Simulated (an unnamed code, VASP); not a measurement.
**Cross-check of TiO2 (Rutile) between VASP and the unnamed code**

Aim: how closely do two programs agree when they are given the same cell, functional and k mesh? The cell is taken from a series of runs on this material, whose earlier steps may have relaxed, scaled, displaced or heated it; both programs get it as it stands.

Main program and level: unnamed code; plane waves, with VASP 6.6.1 beside it; r2SCAN.

### Step 1. Set-up

The structure is tetragonal, space group P4_2/mnm (No. 136). Conventional cell: a = 4.592 Å, b = 4.592 Å, c = 2.957 Å, α = 90.00°, β = 90.00°, γ = 90.00°. Ti has 6 O at 1.95 to 1.98 Å nearest. Nearest to O lie 3 Ti at 1.95 to 1.98 Å. Farther neighbours and most contacts between anions are not listed.

Structure file:

```cif
data_structure
_symmetry_space_group_name_H-M 'P4_2/mnm'
_symmetry_Int_Tables_number 136
_cell_length_a 4.5922
_cell_length_b 4.5922
_cell_length_c 2.9574
_cell_angle_alpha 90.000
_cell_angle_beta 90.000
_cell_angle_gamma 90.000
_cell_volume 62.37
loop_
_atom_site_label
_atom_site_type_symbol
_atom_site_symmetry_multiplicity
_atom_site_Wyckoff_symbol
_atom_site_fract_x
_atom_site_fract_y
_atom_site_fract_z
_atom_site_occupancy
Ti1 Ti 2 a 0.00000 0.00000 0.00000 1
O1 O 4 f 0.30496 0.30496 0.00000 1
```

### Step 2. VASP: single point, r2SCAN

With cell and atoms fixed, the geometry can't cause a difference; cores, projectors, grids and the points listed under the comparison can.

Lines of VASP's logs that name or quote its potential files are left out.

The input, INCAR:

```
SYSTEM = TiO2
PREC = Accurate
ENCUT = 580
EDIFF = 1E-06
NELM = 120
ISMEAR = 0
SIGMA = 0.01
LREAL = .FALSE.
ALGO = Normal
METAGGA = R2SCAN
LASPH = .TRUE.
NBANDS = 30
LORBIT = 11
LWAVE = .FALSE.
LCHARG = .FALSE.
ISIF = 2
GGA_COMPAT = .FALSE.
EFERMI = MIDGAP
LMIXTAU = .TRUE.
KPAR = 2
```

The input, POSCAR:

```
TiO2
1.0
    4.5922000000      0.0000000000      0.0000000000
    0.0000000000      4.5922000000      0.0000000000
    0.0000000000      0.0000000000      2.9574000000
Ti O
2 4
Direct
    0.0000000000      0.0000000000      0.0000000000
    0.5000000000      0.5000000000      0.5000000000
    0.3049600000      0.3049600000      0.0000000000
    0.1950400000      0.8049600000      0.5000000000
    0.6950400000      0.6950400000      0.0000000000
    0.8049600000      0.1950400000      0.5000000000
```

The input, KPOINTS:

```
Automatic mesh
0
Gamma
6 6 8
0 0 0
```

The projector-augmented-wave data sets are Ti_sv and O (PBE family, release 64).

Command:

```console
mpirun -np 2 vasp_std
```

Numbers of over 12 decimals in the logs are rounded to 6 here.

The program printed:

```text
[banner, memory and clock lines left out]
running    2 mpi-ranks, on    1 nodes
 distrk:  each k-point on    1 cores,    2 groups
 distr:  one band on    1 cores,    1 groups

 POSCAR found type information on POSCAR TiO
 POSCAR found :  2 types and       6 ions
|                                                                             |
|               ----> ADVICE to this user running VASP <----                  |
|                                                                             |
|     You enforced a specific xc type in the INCAR file but a different       |
|     [... a line on the potential file left out ...]
|     I HOPE YOU KNOW WHAT YOU ARE DOING!                                     |
|                                                                             |

 LDA part: xc-table for (None), standard interpolation
 POSCAR, INCAR and KPOINTS ok, starting setup
 FFT: planning ... GRIDC
 FFT: planning ... GRID_SOFT
 FFT: planning ... GRID
 WAVECAR not read
 entering main loop
       N       E                     dE             d eps       ncg     rms          rms(c)
DAV:   1     0.696458613639E+03    0.69646E+03   -0.26788E+04  3000   0.207E+03
DAV:   2     0.199254602590E+02   -0.67653E+03   -0.64298E+03  3218   0.598E+02
DAV:   3    -0.959620424700E+02   -0.11589E+03   -0.11349E+03  4552   0.220E+02
DAV:   4    -0.101725434007E+03   -0.57634E+01   -0.57555E+01  4300   0.485E+01
DAV:   5    -0.101960237013E+03   -0.23480E+00   -0.23475E+00  4070   0.809E+00    0.317E+01
DAV:   6    -0.722482393047E+02    0.29712E+02   -0.74120E+01  3746   0.103E+02    0.816E+00
DAV:   7    -0.687441995712E+02    0.35040E+01   -0.48755E+00  3888   0.161E+01    0.536E+00
DAV:   8    -0.758128140066E+02   -0.70686E+01   -0.26424E+00  3206   0.114E+01    0.205E+00
DAV:   9    -0.692957343181E+02    0.65171E+01   -0.16688E+00  3000   0.957E+00    0.101E+00
DAV:  10    -0.692504862355E+02    0.45248E-01   -0.15106E-01  3700   0.333E+00    0.638E-01
DAV:  11    -0.692809438077E+02   -0.30458E-01   -0.35593E-01  3374   0.424E+00    0.336E-01
DAV:  12    -0.698005370939E+02   -0.51959E+00   -0.24347E-01  3340   0.390E+00    0.133E-01
DAV:  13    -0.698014426983E+02   -0.90560E-03   -0.47677E-03  4018   0.537E-01    0.764E-02
DAV:  14    -0.698000567802E+02    0.13859E-02   -0.14977E-03  3060   0.370E-01    0.104E-01
DAV:  15    -0.698021156284E+02   -0.20588E-02   -0.11763E-03  3048   0.327E-01    0.605E-02
DAV:  16    -0.698021382866E+02   -0.22658E-04   -0.75726E-05  4172   0.713E-02    0.687E-02
DAV:  17    -0.698021497984E+02   -0.11512E-04   -0.25473E-05  3118   0.508E-02    0.552E-02
DAV:  18    -0.698021724784E+02   -0.22680E-04   -0.27868E-05  3554   0.585E-02    0.318E-02
DAV:  19    -0.698021703812E+02    0.20972E-05   -0.19683E-05  3050   0.371E-02    0.119E-02
DAV:  20    -0.698021701526E+02    0.22859E-06   -0.79619E-07  1572   0.908E-03
   1 F= -.69802170E+02 E0= -.69802170E+02  d E =0.000000E+00
```

OUTCAR, selected parts (step 2):

```text
ion  position               nearest neighbor table
   1  0.000  0.000  0.000-   4 1.95   6 1.95   4 1.95   6 1.95   5 1.98   3 1.98
   2  0.500  0.500  0.500-   3 1.95   5 1.95   3 1.95   5 1.95   4 1.98   6 1.98
   3  0.305  0.305  0.000-   2 1.95   2 1.95   1 1.98
   4  0.195  0.805  0.500-   1 1.95   1 1.95   2 1.98
   5  0.695  0.695  0.000-   2 1.95   2 1.95   1 1.98
   6  0.805  0.195  0.500-   1 1.95   1 1.95   2 1.98

  LATTYP: Found a simple tetragonal cell.
 ALAT       =     4.5922000000
 C/A-ratio  =     0.6440050520

 Subroutine GETGRP returns: Found 16 space group operations
 (whereof  8 operations were pure point group operations)

The static configuration has the point symmetry D_2h.
 The point group associated with its full space group is D_4h.

 Found     50 irreducible k-points:

   k-points           NKPTS =     50   k-points in BZ     NKDIM =     50   number of bands    NBANDS=     30

   dimension x,y,z NGX =    36 NGY =   36 NGZ =   24
   dimension x,y,z NGXF=    72 NGYF=   72 NGZF=   48

   ENCUT  =  580.0 eV  42.63 Ry    6.53 a.u.   9.02  9.02  5.81*2*pi/ulx,y,z

   NELECT =      48.0000    total number of electrons

 k-points in reciprocal lattice and weights: Automatic mesh
   0.00000000  0.00000000  0.00000000       0.003
   0.16666667  0.00000000  0.00000000       0.014
   0.33333333  0.00000000  0.00000000       0.014
   0.50000000  0.00000000  0.00000000       0.007
   0.16666667  0.16666667  0.00000000       0.014
   0.33333333  0.16666667  0.00000000       0.028
   0.50000000  0.16666667  0.00000000       0.014
   0.33333333  0.33333333  0.00000000       0.014
   0.50000000  0.33333333  0.00000000       0.014
[...]
0.50000000  0.33333333  0.50000000       0.014
   0.50000000  0.50000000  0.50000000       0.003

 average (electrostatic) potential at core
       1 -80.8767       2 -80.8767       3 -72.9866       4 -72.9866       5 -72.9866
       6 -72.9866

 E-fermi :   5.6718

 k-point     1 :       0.0000    0.0000    0.0000
  band No.  band energies     occupation
    ...
     20       2.4655      2.00000
     21       3.7842      2.00000
     22       4.0670      2.00000
     23       4.0670      2.00000
     24       4.5512      2.00000
     25       6.7925      0.00000
     26       7.1292      0.00000
     27       7.3446      0.00000
     28       7.4344      0.00000
     29       7.4344      0.00000
    ...

 k-point     2 :       0.1667    0.0000    0.0000
  band No.  band energies     occupation
    ...
     20       2.4868      2.00000
     21       3.5813      2.00000
     22       3.6118      2.00000
     23       3.8444      2.00000
     24       4.4457      2.00000
     25       6.9437      0.00000
     26       7.3240      0.00000
     27       7.5398      0.00000
     28       7.5440      0.00000
     29       7.5851      0.00000
    ...

 k-point     3 :       0.3333    0.0000    0.0000
  band No.  band energies     occupation
    ...
     20       2.5128      2.00000
     21       2.5921      2.00000
     22       3.2270      2.00000
     23       3.6219      2.00000
     24       4.1341      2.00000
     25       7.2457      0.00000
     26       7.5333      0.00000
     27       7.7907      0.00000
     28       7.8615      0.00000
     29       7.9832      0.00000
    ...

  Total        0.4944294      0.4944294      0.5449221      0.0000000      0.0000000      0.0000000
  in kB       12.7017390     12.7017390     13.9988829      0.0000000      0.0000000      0.0000000
  external PRESSURE =      13.1341203 kB  Pullay stress =       0.0000000 kB

  energy-cutoff  :      580.00
  volume of cell :       62.37
      direct lattice vectors                 reciprocal lattice vectors
     4.592200000  0.000000000  0.000000000     0.217760550  0.000000000  0.000000000
     0.000000000  4.592200000  0.000000000     0.000000000  0.217760550  0.000000000
     0.000000000  0.000000000  2.957400000     0.000000000  0.000000000  0.338134848

 POSITION                                       TOTAL-FORCE (eV/Angst)
 -----------------------------------------------------------------------------------
      0.00000      0.00000      0.00000         0.000000      0.000000     -0.000000
      2.29610      2.29610      1.47870         0.000000      0.000000     -0.000000
      1.40044      1.40044      0.00000        -0.058851     -0.058851      0.000000
      0.89566      3.69654      1.47870         0.058851     -0.058851     -0.000000
      3.19176      3.19176      0.00000         0.058851      0.058851     -0.000000
      3.69654      0.89566      1.47870        -0.058851      0.058851     -0.000000
 -----------------------------------------------------------------------------------
    total drift:                                0.000000      0.000000     -0.000000

  FREE ENERGIE OF THE ION-ELECTRON SYSTEM (eV)
  ---------------------------------------------------
  free  energy   TOTEN  =       -69.8021701526 eV

  energy  without entropy=      -69.8021701526  energy(sigma->0) =      -69.80217015

 total charge
# of ion       s       p       d       tot
------------------------------------------
    1        2.218   6.303   1.646  10.167
    2        2.218   6.303   1.646  10.167
    3        1.574   3.535   0.000   5.109
    4        1.574   3.535   0.000   5.109
    5        1.574   3.535   0.000   5.109
    6        1.574   3.535   0.000   5.109
--------------------------------------------------
tot         10.733  26.744   3.292  40.768

[... 3 further parts left out ...]
```

This run has no spin polarisation, so a moment on Ti, if there is one, isn't seen. The gap is read on the k-mesh alone, so it is an upper bound where the band edges lie off the mesh.

### Step 3. The unnamed code: single point, r2SCAN

The unnamed code runs on its default PAW (the set named soft_2) files.

The same cell, functional and mesh now go to the unnamed code, which takes its cutoff from its data sets.

The input, input.yaml:

```yaml
crystal:
  lattice:
    - [4.5922, 0.0, 0.0]
    - [0.0, 4.5922, 0.0]
    - [0.0, 0.0, 2.9574]
  atoms:
    - { symbol: Ti, position: [0.0, 0.0, 0.0] }
    - { symbol: Ti, position: [0.5, 0.5, 0.5] }
    - { symbol: O, position: [0.30496, 0.30496, 0.0] }
    - { symbol: O, position: [0.19504, 0.80496, 0.5] }
    - { symbol: O, position: [0.69504, 0.69504, 0.0] }
    - { symbol: O, position: [0.80496, 0.19504, 0.5] }
kpoints:
  mp_grid: { grid: [6, 6, 8] }
hamiltonian:
  xc: r2scan
scf:
  occupations: { method: fixed }
  n_extra_bands: 42
output:
  optics: { e_range: [0, 25], de: 0.1, sigma: 0.2 }
```

Command:

```console
dft run input.yaml --threads 2 --pin off --max-ram 92160MiB --backend cuda --devices 1 --max-vram 13GiB --events-out ev --progress --plain --runs-dir out
```

The program printed:

```text
scf.n_extra_bands = 42 over 24 filled bands (N_el = 48.0): the run solves 66 bands
GPUs: using 1 of 1 available (devices: 1).
Engine: dft, x86_64-unknown-linux-gnu
Pseudopotentials: kind: paw
Pseudopotential: Ti, paw, valence charge 12, recommended cutoff 500 eV (meta_gga), Ti.paw
Pseudopotential: O, paw, valence charge 6, recommended cutoff 500 eV (meta_gga), O.paw
Functional definition: r2SCAN
  parameter k0 = 0.174
  parameter k1 = 0.065
  parameter a1 = 4.9479
  exchange = r2scan_x(k0 = k0, k1 = k1, a1 = a1)
  correlation = r2scan_c
device memory: the entry about to start is reckoned to put 4.7 GiB on a device that reports 56.5 GiB free (of which the cap on the GPU budget leaves the run 13.0 GiB)
GPU FFT provider: cuFFT
GPU libraries: cuBLAS 13.8.2, cuFFT 12.4.0, cuSOLVER 12.3.4
Crystal: 6 atoms, lattice volume = 62.367 Å³
Basis set: ecut = 500 eV, 1559 PW (Γ), exchange–correlation on 144×144×96 points (64 copies of the dense FFT grid, shifted against one another)
Bands: 66, of which v1, the nominal top of the filled ones, is band 24 counted from 1 (23 counted from 0)
Symmetry: 16 space group operations
Space group: P42/mnm (ITA 136), of the structure as read, at distance tolerance 4.0e-5 Å
k-points: 50 of 288
Non-local potential: Ti, projectors of the file, l = 0: 3, l = 1: 2, l = 2: 3, l = 3: 1
Non-local potential: O, projectors of the file, l = 0: 2, l = 1: 2, l = 2: 1
PAW form: soft (Blöchl's): semilocal exchange-correlation on the pseudo side does not see the compensation charge
PAW frozen core: Ti, regenerated for the run's functional (the file was generated under x = pbe(κ = 0.804, μ = 0.219515), c = pbe(β = 0.066725))
PAW frozen core: O, regenerated for the run's functional (the file was generated under x = pbe(κ = 0.804, μ = 0.219515), c = pbe(β = 0.066725))
PAW one-centre angular grid: Ti, 590 points (default); XC on 160 Gauss nodes
PAW one-centre angular grid: O, 302 points (default); XC on 160 Gauss nodes
Initial density: superposition of atomic densities (neutral atoms: chi_scale 0, normalization atom), corrected by the library's trained network
Initial wavefunctions: pseudopotential atomic-orbital guess
GPU buffer pool allocated for 31104 grid points (all kernels)
GPU transforms: local potential and band sums: pruned to the plane-wave sphere, on 36×36×24
Functional: x = r2scan, c = r2scan; τ floored in thin density (d = 2e-4 eV/Å³)
SCF iter   1: F=—  HF=-7292.561190 eV  |F-HF|=—  |Δ(HF+E_count)|=         —  Δρ=2.75e-2  dr2=5.50e-1  dr2_τ=3.86e-1  ethr=1.77e-3  ⟨swp⟩=4.0  Hψ=11543  notcnv=0  defer=1915
preconditioner: auto → Resta (q_TF=auto, 2.612 Å⁻¹)  ε∞=1.9  [insulator: Δε(μ)=2.747 eV  Ē_g=28.187 eV  n_scr=18 (ndim 8)  ℏωp=26.6 eV  f_vac=0.016  ε∞_Penn≈1.9]
SCF iter   2: F=—  HF=-7292.628003 eV  |F-HF|=—  |Δ(HF+E_count)|=   6.68e-2  Δρ=2.34e-2  dr2=2.78e-1  dr2_τ=5.58e-2  ethr=1.15e-3  ⟨swp⟩=3.0  Hψ=5110  notcnv=0  defer=1816
SCF iter   3: F=—  HF=-7292.577821 eV  |F-HF|=—  |Δ(HF+E_count)|=   5.02e-2  Δρ=4.16e-3  dr2=6.49e-3  dr2_τ=5.81e-4  ethr=5.78e-4  ⟨swp⟩=2.0  Hψ=2283  notcnv=0  defer=1910
SCF iter   4: F=—  HF=-7292.577659 eV  |F-HF|=—  |Δ(HF+E_count)|=   1.62e-4  Δρ=1.61e-3  dr2=1.14e-3  dr2_τ=1.63e-4  ethr=1.35e-5  ⟨swp⟩=2.0  Hψ=2339  notcnv=0  defer=2000
SCF iter   5: F=—  HF=-7292.577637 eV  |F-HF|=—  |Δ(HF+E_count)|=   2.26e-5  Δρ=2.68e-4  dr2=2.02e-5  dr2_τ=3.00e-6  ethr=2.37e-6  ⟨swp⟩=2.0  Hψ=2192  notcnv=0  defer=2000
SCF iter   6: F=—  HF=-7292.577287 eV  |F-HF|=—  |Δ(HF+E_count)|=   3.50e-4  Δρ=8.40e-5  dr2=5.29e-6  dr2_τ=3.02e-7  ethr=4.21e-8  ⟨swp⟩=2.4  Hψ=2835  notcnv=0  defer=1857
SCF iter   7: F=—  HF=-7292.577507 eV  |F-HF|=—  |Δ(HF+E_count)|=   2.20e-4  Δρ=1.26e-5  dr2=1.16e-7  dr2_τ=4.03e-9  ethr=1.10e-8  ⟨swp⟩=1.0  Hψ=3300  notcnv=0  defer=1800
SCF iter   8: F=—  HF=-7292.577507 eV  |F-HF|=—  |Δ(HF+E_count)|=   4.86e-9  Δρ=1.51e-6  dr2=1.55e-9  dr2_τ=7.63e-11  ethr=2.41e-10  ⟨swp⟩=2.3  Hψ=2161  notcnv=0  defer=1800
SCF iter   9: F=-7292.577507 eV  HF=-7292.577507 eV  |F-HF|=4.55e-12  |Δ(HF+E_count)|=  1.34e-10  Δρ=1.28e-7  dr2=5.42e-12  dr2_τ=1.89e-12  ethr=1.00e-12  ⟨swp⟩=12.7  Hψ=24491  notcnv=0
SCF 1 converged in 9 iterations: F = -7292.577507 eV  dr2 = 5.42e-12
  greatest PAW one-centre occupation: 1.000 electrons in one spin orbital (limit 2), on the Ti atom at site 1 (counted from 0), in its partial waves of l = 0
device memory: the entry about to start is reckoned to put 0.1 GiB on a device that reports 54.5 GiB free (of which the cap on the GPU budget leaves the run 13.0 GiB)
Optics k sum: 0 of 50 k-points
Optics k sum: 3 of 50 k-points
[...]
Optics k sum: 50 of 50 k-points
device memory: the entry about to start is reckoned to put 0.1 GiB on a device that reports 54.4 GiB free (of which the cap on the GPU budget leaves the run 13.0 GiB)
SCF converged after 9 iterations
Free energy (F): -7292.577507 eV
Harris-Foulkes:  -7292.577507 eV  (|F-HF|=4.55e-12)
Internal energy: -7292.577507 eV  (E = F + TS)
E sigma→0 (E₀):  -7292.577507 eV
Fermi energy:    8.819357 eV
--- Per-component energies (eV) ---
  E_band       = -440.224882
  E_kinetic    = 1251.266838
  E_local      = -3077.472701  (includes V_loc(G=0)·N_el)
  E_nonlocal   = 191.770673
  E_hartree    = 1169.877633
  E_xc         = -482.969241
  E_vxc        = -693.312570  (∫ρ·V_xc dr)
  E_paw        = -2747.325930  (= ΣΔE_a)
  E_vpaw       = -497.831143  (= ΣTr[D̂ρ^β])
  E_aug_tail   = 0.004724  (compensation charges beyond the density's cutoff)
  E_vtau       = 45.594026  (kinetic-family band-sum trace: ∫τ·v_τ [+ j·A + Jᵃ·Aᵃ] dr)
  E_ewald      = -3597.094824
  E_core_change = -0.634678  (= ΣΔE_core)
  E_smearing   = -0.000000  (= −TS)
  E_closure    = -0.000000  (closes the sum)
  Σ components = -7292.577507   (vs F -7292.577507, Δ=0.00e0)
--- Band table (eV; the first three rows and the last of 50) ---
  k-point 0: bands = [... 20 lower, 8.0693, 8.3473, 8.3473, 8.8194, 11.0509, 11.3865, 11.5845, 11.6794, ... 38 higher]
  k-point 1: bands = [... 20 lower, 7.4530, 8.0454, 8.0454, 8.7319, 11.4147, 11.4884, 11.5187, 11.8711, ... 38 higher]
  k-point 2: bands = [... 20 lower, 6.9793, 7.3161, 7.3161, 8.3340, 11.4058, 11.7445, 12.0226, 12.3033, ... 38 higher]
  k-point 49: bands = [... 20 lower, 7.5094, 7.5094, 8.1141, 8.1141, 11.7621, 11.7621, 12.4076, 12.4076, ... 38 higher]
```

Elapsed: 20 s, on 1 × NVIDIA H100 80GB HBM3 (shared by up to 6 runs) with 2 threads of AMD EPYC 7R13 (Zen 3), shared host; peak memory 1.8 GiB.

### Step 4. Differences

Known differences besides the potentials themselves: VASP keeps PBE cores, the unnamed code makes them for the functional; fixed occupations in the unnamed code, narrow Gaussian smearing in VASP; the cutoff is 500 eV in the unnamed code and 580 eV in VASP; in our runs with r2SCAN, forces from VASP's data set Ti_sv part from the unnamed code's all-electron ones, so neither program is the reference here. Total energies have different zeros and are not compared.

Compared:

| quantity | unnamed code | VASP | difference |
| --- | --- | --- | --- |
| gap on the k mesh (eV) | 2.232 | 2.241 | -0.010 |

A gap on the mesh is an upper bound, since the band edges may lie between its points.

### Step 5. Outcome

```
difference in gap on the k mesh (single point, r2SCAN) : -0.0098 eV
```

The difference in gap on the k mesh is -0.0098 eV (single point, r2SCAN), within the 0.08 eV picked in this series as the mark of a large difference. How closely two codes agree says nothing of how well the functional describes the real material.

[Lines on the potential files, build, host, timing and source positions are cut from VASP's logs without a mark.]

[Logs are printed without paths, hosts, clocks, repeated set-up lines and the standing remarks that a program may print on its own settings, such as how far it seeks lower states.]

[Hosts, paths, dates, database ids (printed as entryN), source tags and the programs' standing remarks are cut or masked in the printed files.]

[VASP runs that did not converge can be left out without a line of their own.]
